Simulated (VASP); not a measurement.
# GdTl3 (Pm-3m) in VASP: further runs, part 2 of 2

VASP 6.6.1. The steps go on from the part before.

## (3) Single point, PBEsol, collinear spin, ferromagnetic start (19.60 Å³/atom)

This run uses another cell than the first one, of 19.60 Å³/atom.

Input file INCAR:

```
PREC = Accurate ; ENCUT = 520
EDIFF = 1E-6 ; ISMEAR = -1
SIGMA = 0.05 ; LREAL = False
LASPH = True ; NELM = 150
ALGO = Normal ; ISIF = 2
LWAVE = False ; LCHARG = False
ISPIN = 2 ; MAGMOM = 7 0 0 0
LORBIT = 11 ; LMAXMIX = 6
GGA = PS ; NBANDS = 40
```

Input file KPOINTS:

```
Automatic mesh
0
Gamma
  6 6 6
```

Input file POSCAR:

```
GdTl3
1.0
    4.2800026720      0.0000000000      0.0000000000
    0.0000000000      4.2800026720      0.0000000000
    0.0000000000      0.0000000000      4.2800026720
Gd Tl
1 3
Direct
    0.0000000000      0.0000000000      0.0000000000
    0.0000000000      0.5000000000      0.5000000000
    0.5000000000      0.0000000000      0.5000000000
    0.5000000000      0.5000000000      0.0000000000
```

Potentials or basis: VASP PAW PBE potentials, release 64 (Gd, Tl_d).

Command:

```bash
$ cat potpaw_PBE.64/Gd/POTCAR potpaw_PBE.64/Tl_d/POTCAR > POTCAR
$ mpirun -np 1 vasp_std > vasp.out
```

OUTCAR:

```text
PREC = Accurate
   ENCUT = 520
   EDIFF = 1E-6
   ISMEAR = -1
   LREAL = False
   LASPH = True
   NELM = 150
   ISIF = 2
   ISPIN = 2
   LORBIT = 11
   GGA = PS

 ion  position               nearest neighbor table
   1  0.000  0.000  0.000-   2 3.03   3 3.03   4 3.03   2 3.03   3 3.03   2 3.03   4 3.03   2 3.03
                             3 3.03   4 3.03   3 3.03   4 3.03
   2  0.000  0.500  0.500-   1 3.03   3 3.03   4 3.03   1 3.03   4 3.03   1 3.03   3 3.03   1 3.03
                             3 3.03   4 3.03   4 3.03   3 3.03
   3  0.500  0.000  0.500-   1 3.03   2 3.03   4 3.03   1 3.03   4 3.03   2 3.03   4 3.03   4 3.03
                             1 3.03   2 3.03   1 3.03   2 3.03
   4  0.500  0.500  0.000-   1 3.03   2 3.03   3 3.03   2 3.03   3 3.03   1 3.03   3 3.03   3 3.03
                             1 3.03   2 3.03   2 3.03   1 3.03

  LATTYP: Found a simple cubic cell.
 ALAT       =     4.2800026720

  Lattice vectors:

 A1 = (   4.2800026720,   0.0000000000,   0.0000000000)
 A2 = (   0.0000000000,   4.2800026720,   0.0000000000)
 A3 = (   0.0000000000,   0.0000000000,   4.2800026720)

Analysis of symmetry for initial positions (statically):
=====================================================================
 Subroutine PRICEL returns:
 Original cell was already a primitive cell.

 Routine SETGRP: Setting up the symmetry group for a
 simple cubic supercell.

 Subroutine GETGRP returns: Found 48 space group operations
 (whereof 48 operations were pure point group operations)
 out of a pool of 48 trial point group operations.

The static configuration has the point symmetry O_h .

Analysis of symmetry for dynamics (positions and initial velocities):
=====================================================================
 Subroutine PRICEL returns:
 Original cell was already a primitive cell.

 Routine SETGRP: Setting up the symmetry group for a
 simple cubic supercell.

 Subroutine GETGRP returns: Found 48 space group operations
 (whereof 48 operations were pure point group operations)
 out of a pool of 48 trial point group operations.

The dynamic configuration has the point symmetry O_h .

Analysis of structural, dynamic, and magnetic symmetry:
=====================================================================
 Subroutine PRICEL returns:
 Original cell was already a primitive cell.

 Routine SETGRP: Setting up the symmetry group for a
 simple cubic supercell.

 Subroutine GETGRP returns: Found 48 space group operations
 (whereof 48 operations were pure point group operations)
 out of a pool of 48 trial point group operations.

The overall configuration has the point symmetry O_h .

 Subroutine INISYM returns: Found 48 space group operations
 (whereof 48 operations are pure point group operations),
 and found     1 'primitive' translations

----------------------------------------------------------------------------------------

                                     Primitive cell

  volume of cell :      78.4029
[... 83 lines left out ...]
   LNONCOLLINEAR =      F non collinear calculations
   LSORBIT =      F    spin-orbit coupling
   LASPH  =      T    aspherical Exc in radial PAW
   ENCUT  =  520.0 eV  38.22 Ry    6.18 a.u.   7.96  7.96  7.96*2*pi/ulx,y,z
   NELM   =    150;   NELMIN=  2; NELMDL= -5     # of ELM steps
   EDIFF  = 0.1E-05   stopping-criterion for ELM
   LREAL  =      F    real-space projection
   EDIFFG = 0.1E-04   stopping-criterion for IOM
   NSW    =      0    number of steps for IOM
   IBRION =     -1    ionic relax: 0-MD 1-quasi-New 2-CG
   NFREE  =      0    steps in history (QN), initial steepest desc. (CG)
   ISIF   =      2    stress and relaxation
   ISYM   =      2    0-nonsym 1-usesym 2-fastsym
   POTIM  = 0.5000    time-step for ionic-motion
   TEBEG  =    0.0;   TEEND  =   0.0 temperature during run
   PSTRESS=    0.0 pullay stress
   NELECT =      57.0000    total number of electrons
   NUPDOWN=      -1.0000    fix difference up-down
   EMIN   =  10.00;   EMAX   =-10.00  energy-range for DOS
   EFERMI =   0.00;   METHOD = LEGACY
   ISMEAR =    -1;   SIGMA  =   0.05  broadening in eV -4-tet -1-fermi 0-gaus
   EFERMI_NEDOS =   21; number of points for ismear=-14 and -15
   IALGO  =     38    algorithm
   IMIX   =      4    mixing-type and parameters
     AMIX     =   0.40;   BMIX     =  1.00
     AMIX_MAG =   1.60;   BMIX_MAG =  1.00
  volume/ion in A,a.u.               =      19.60       132.27
  Fermi-wavevector in a.u.,A,eV,Ry     =   1.472049  2.781770 29.482868  2.166930
  Thomas-Fermi vector in A             =   2.587111
   LORBIT       =     11    0 simple, 1 ext, 2 COOP (PROOUT), +10 PAW based schemes
   GGA     = PS    functional components
   LHFCALC =     F    Hartree Fock is set to
   AEXX    =    0.0000 exact exchange contribution
   IVDW    =     0    specifies the selected vdW correction
   LEPSILON=     F    determine dielectric tensor
   LRPA    =     F    only Hartree local field effects (RPA)
 spin polarized calculation
  energy-cutoff  :      520.00
  volume of cell :       78.40
 maximum number of plane-waves:      2176
 NGX is ok and might be reduce to    32
   NGX = 15   NGY = 15   NGZ = 15

 number of electron      57.0000013 magnetization       7.0639866

 Free energy of the ion-electron system (eV)
  ---------------------------------------------------
  ext. energy  EPLUGINS =         0.00000000
  ---------------------------------------------------
  free energy    TOTEN  =       -19.45419534 eV

  energy without entropy =      -19.44313156  energy(sigma->0) =      -19.44866345

 E-fermi :   9.9170     XC(G=0): -12.5025

 val. band max:        9.9052348102   @ k =   0.1667   0.1667   0.1667
 cond. band min:       9.9642312255   @ k =   0.5000   0.1667   0.0000
 fundamental gap:      0.0589964153
 Fermi energy:         9.9169552725

 spin component 1

 k-point     1 :       0.0000    0.0000    0.0000
  band No.  band energies     occupation
      1     -34.7913      1.00000
      2     -12.3639      1.00000
      3     -12.3639      1.00000
      4     -12.3639      1.00000
      5      -3.4006      1.00000
      6      -3.1653      1.00000
[... 849 lines left out ...]
     39      15.3896      0.00000
     40      20.4803      0.00000
 Fermi energy:         9.9169552725

 spin component 2

 k-point     1 :       0.0000    0.0000    0.0000
  band No.  band energies     occupation
      1     -31.6931      1.00000
      2     -10.1887      1.00000
      3     -10.1887      1.00000
      4     -10.1887      1.00000
      5      -3.4144      1.00000
      6      -3.1636      1.00000
[... 849 lines left out ...]
     39      16.3702      0.00000
     40      20.6378      0.00000

------------------------ aborting loop because EDIFF is reached ----------------------------------------

  FORCE on cell =-STRESS in cart. coord.  units (eV):
  Direction    XX          YY          ZZ          XY          YZ          ZX
  --------------------------------------------------------------------------------------
  -------------------------------------------------------------------------------------
  Total       15.2536390     15.2536390     15.2536390      0.0000000      0.0000000      0.0000000
  in kB      311.7108551    311.7108551    311.7108551      0.0000000      0.0000000      0.0000000
  external PRESSURE =     311.7108551 kB  Pullay stress =       0.0000000 kB

 VOLUME and BASIS-vectors are now :
 -----------------------------------------------------------------------------
  energy-cutoff  :      520.00
  volume of cell :       78.40
      direct lattice vectors                 reciprocal lattice vectors
     4.280002672  0.000000000  0.000000000     0.233644714  0.000000000  0.000000000
     0.000000000  4.280002672  0.000000000     0.000000000  0.233644714  0.000000000
     0.000000000  0.000000000  4.280002672     0.000000000  0.000000000  0.233644714

 POSITION                                       TOTAL-FORCE (eV/Angst)
 -----------------------------------------------------------------------------------
      0.00000      0.00000      0.00000         0.000000      0.000000      0.000000
      0.00000      2.14000      2.14000         0.000000      0.000000      0.000000
      2.14000      0.00000      2.14000         0.000000      0.000000      0.000000
      2.14000      2.14000      0.00000         0.000000      0.000000      0.000000
 -----------------------------------------------------------------------------------
    total drift:                                0.000000     -0.000000     -0.000000

  FREE ENERGIE OF THE ION-ELECTRON SYSTEM (eV)
  ---------------------------------------------------
  free  energy   TOTEN  =       -19.4541953419 eV

  energy  without entropy=      -19.4431315586  energy(sigma->0) =      -19.44866345

 total charge

# of ion       s       p       d       f       tot
--------------------------------------------------
    1        2.027   5.592   0.777   7.004  15.400
    2        1.106   0.784   9.655   0.000  11.545
    3        1.106   0.784   9.655   0.000  11.545
    4        1.106   0.784   9.655   0.000  11.545
--------------------------------------------------
tot          5.345   7.944  29.742   7.004  50.035

 magnetization (x)

# of ion       s       p       d       f       tot
--------------------------------------------------
    1       -0.003  -0.071   0.120   6.760   6.806
    2       -0.010   0.000   0.003   0.000  -0.007
    3       -0.010   0.000   0.003   0.000  -0.007
    4       -0.010   0.000   0.003   0.000  -0.007
--------------------------------------------------
tot         -0.032  -0.071   0.128   6.760   6.785
```

OSZICAR:

```text
N       E                     dE             d eps       ncg     rms          rms(c)
DAV:   1     0.382841854470E+03    0.38284E+03   -0.25967E+04  4880   0.668E+03
DAV:   2     0.191418671250E+02   -0.36370E+03   -0.33920E+03  4848   0.715E+02
[... 30 lines left out ...]
DAV:  33    -0.194542482679E+02    0.15445E-04   -0.49081E-06  3200   0.479E-02    0.383E-01
DAV:  34    -0.194542184850E+02    0.29783E-04   -0.28325E-05  4200   0.111E-01    0.223E-01
DAV:  35    -0.194542036709E+02    0.14814E-04   -0.24173E-05  4688   0.924E-02    0.102E-01
DAV:  36    -0.194541980189E+02    0.56520E-05   -0.10625E-05  4320   0.605E-02    0.630E-02
DAV:  37    -0.194541954818E+02    0.25371E-05   -0.84907E-06  4160   0.557E-02    0.316E-02
DAV:  38    -0.194541953419E+02    0.13987E-06   -0.16415E-06  2496   0.141E-02
   1 F= -.19454195E+02 E0= -.19448663E+02  d E =-.110638E-01  mag=     7.0642
```

stdout:

```text
POSCAR found type information on POSCAR GdTl
 POSCAR found :  2 types and       4 ions
 scaLAPACK will be used
 -----------------------------------------------------------------------------
|                                                                             |
|                                                                             |
|     You enforced a specific xc type in the INCAR file but a different       |
|     I HOPE YOU KNOW WHAT YOU ARE DOING!                                     |
|                                                                             |
 -----------------------------------------------------------------------------

 LDA part: xc-table for (Slater+PW92), standard interpolation
 POSCAR, INCAR and KPOINTS ok, starting setup
 FFT: planning ... GRIDC
 FFT: planning ... GRID_SOFT
 FFT: planning ... GRID
 WAVECAR not read
 entering main loop
```

It took 8.3 min on 1 thread of Intel Xeon 8259CL, shared host; peak memory 0.28 GiB.

Results:

| Quantity | Value |
| --- | --- |
| Free energy | -19.4542 eV |
| Pressure | 31.2 GPa |
| Net moment | 7.06 μB per cell |
| Site moments | Gd +6.81; Tl -0.01 μB |
| Valence electrons inside the program's atomic spheres | Gd 15.40; Tl 11.54 |

Levels at points of the mesh, in eV from the Fermi level:
Spin up:
| k point | band 30 | band 31 | band 32 | band 33 | band 34 | band 35 |
| --- | --- | --- | --- | --- | --- | --- |
| (0.00, 0.00, 0.00) | -1.72 | -1.72 | -1.72 | 2.91 | 2.91 | 2.91 |
| (0.50, 0.00, 0.00) | -1.94 | -1.94 | -1.26 | 1.76 | 2.68 | 2.84 |
| (0.50, 0.50, 0.00) | -4.19 | -0.61 | -0.61 | 1.44 | 2.66 | 3.16 |
| (0.50, 0.50, 0.50) | -4.00 | -2.44 | -2.44 | -2.44 | 3.61 | 3.61 |
Spin down:
| k point | band 22 | band 23 | band 24 | band 25 | band 26 | band 27 | band 28 | band 29 |
| --- | --- | --- | --- | --- | --- | --- | --- | --- |
| (0.00, 0.00, 0.00) | -3.47 | -1.81 | -1.81 | -1.81 | 0.65 | 0.65 | 0.65 | 0.92 |
| (0.50, 0.00, 0.00) | -2.69 | -1.68 | -1.68 | -0.90 | 0.68 | 0.68 | 0.87 | 0.95 |
| (0.50, 0.50, 0.00) | -6.48 | -4.32 | -0.18 | -0.18 | 0.76 | 0.76 | 0.84 | 0.92 |
| (0.50, 0.50, 0.50) | -5.96 | -4.97 | -2.20 | -2.20 | -2.20 | 0.88 | 0.88 | 0.88 |

Caveat: the cell stands under pressure; the PAW data sets were made with another functional, which shifts forces and pressure a little; spin-orbit coupling is left out, which moves the levels of the heavy elements; semilocal functionals describe open f shells poorly, which spoils levels, moments and volumes.
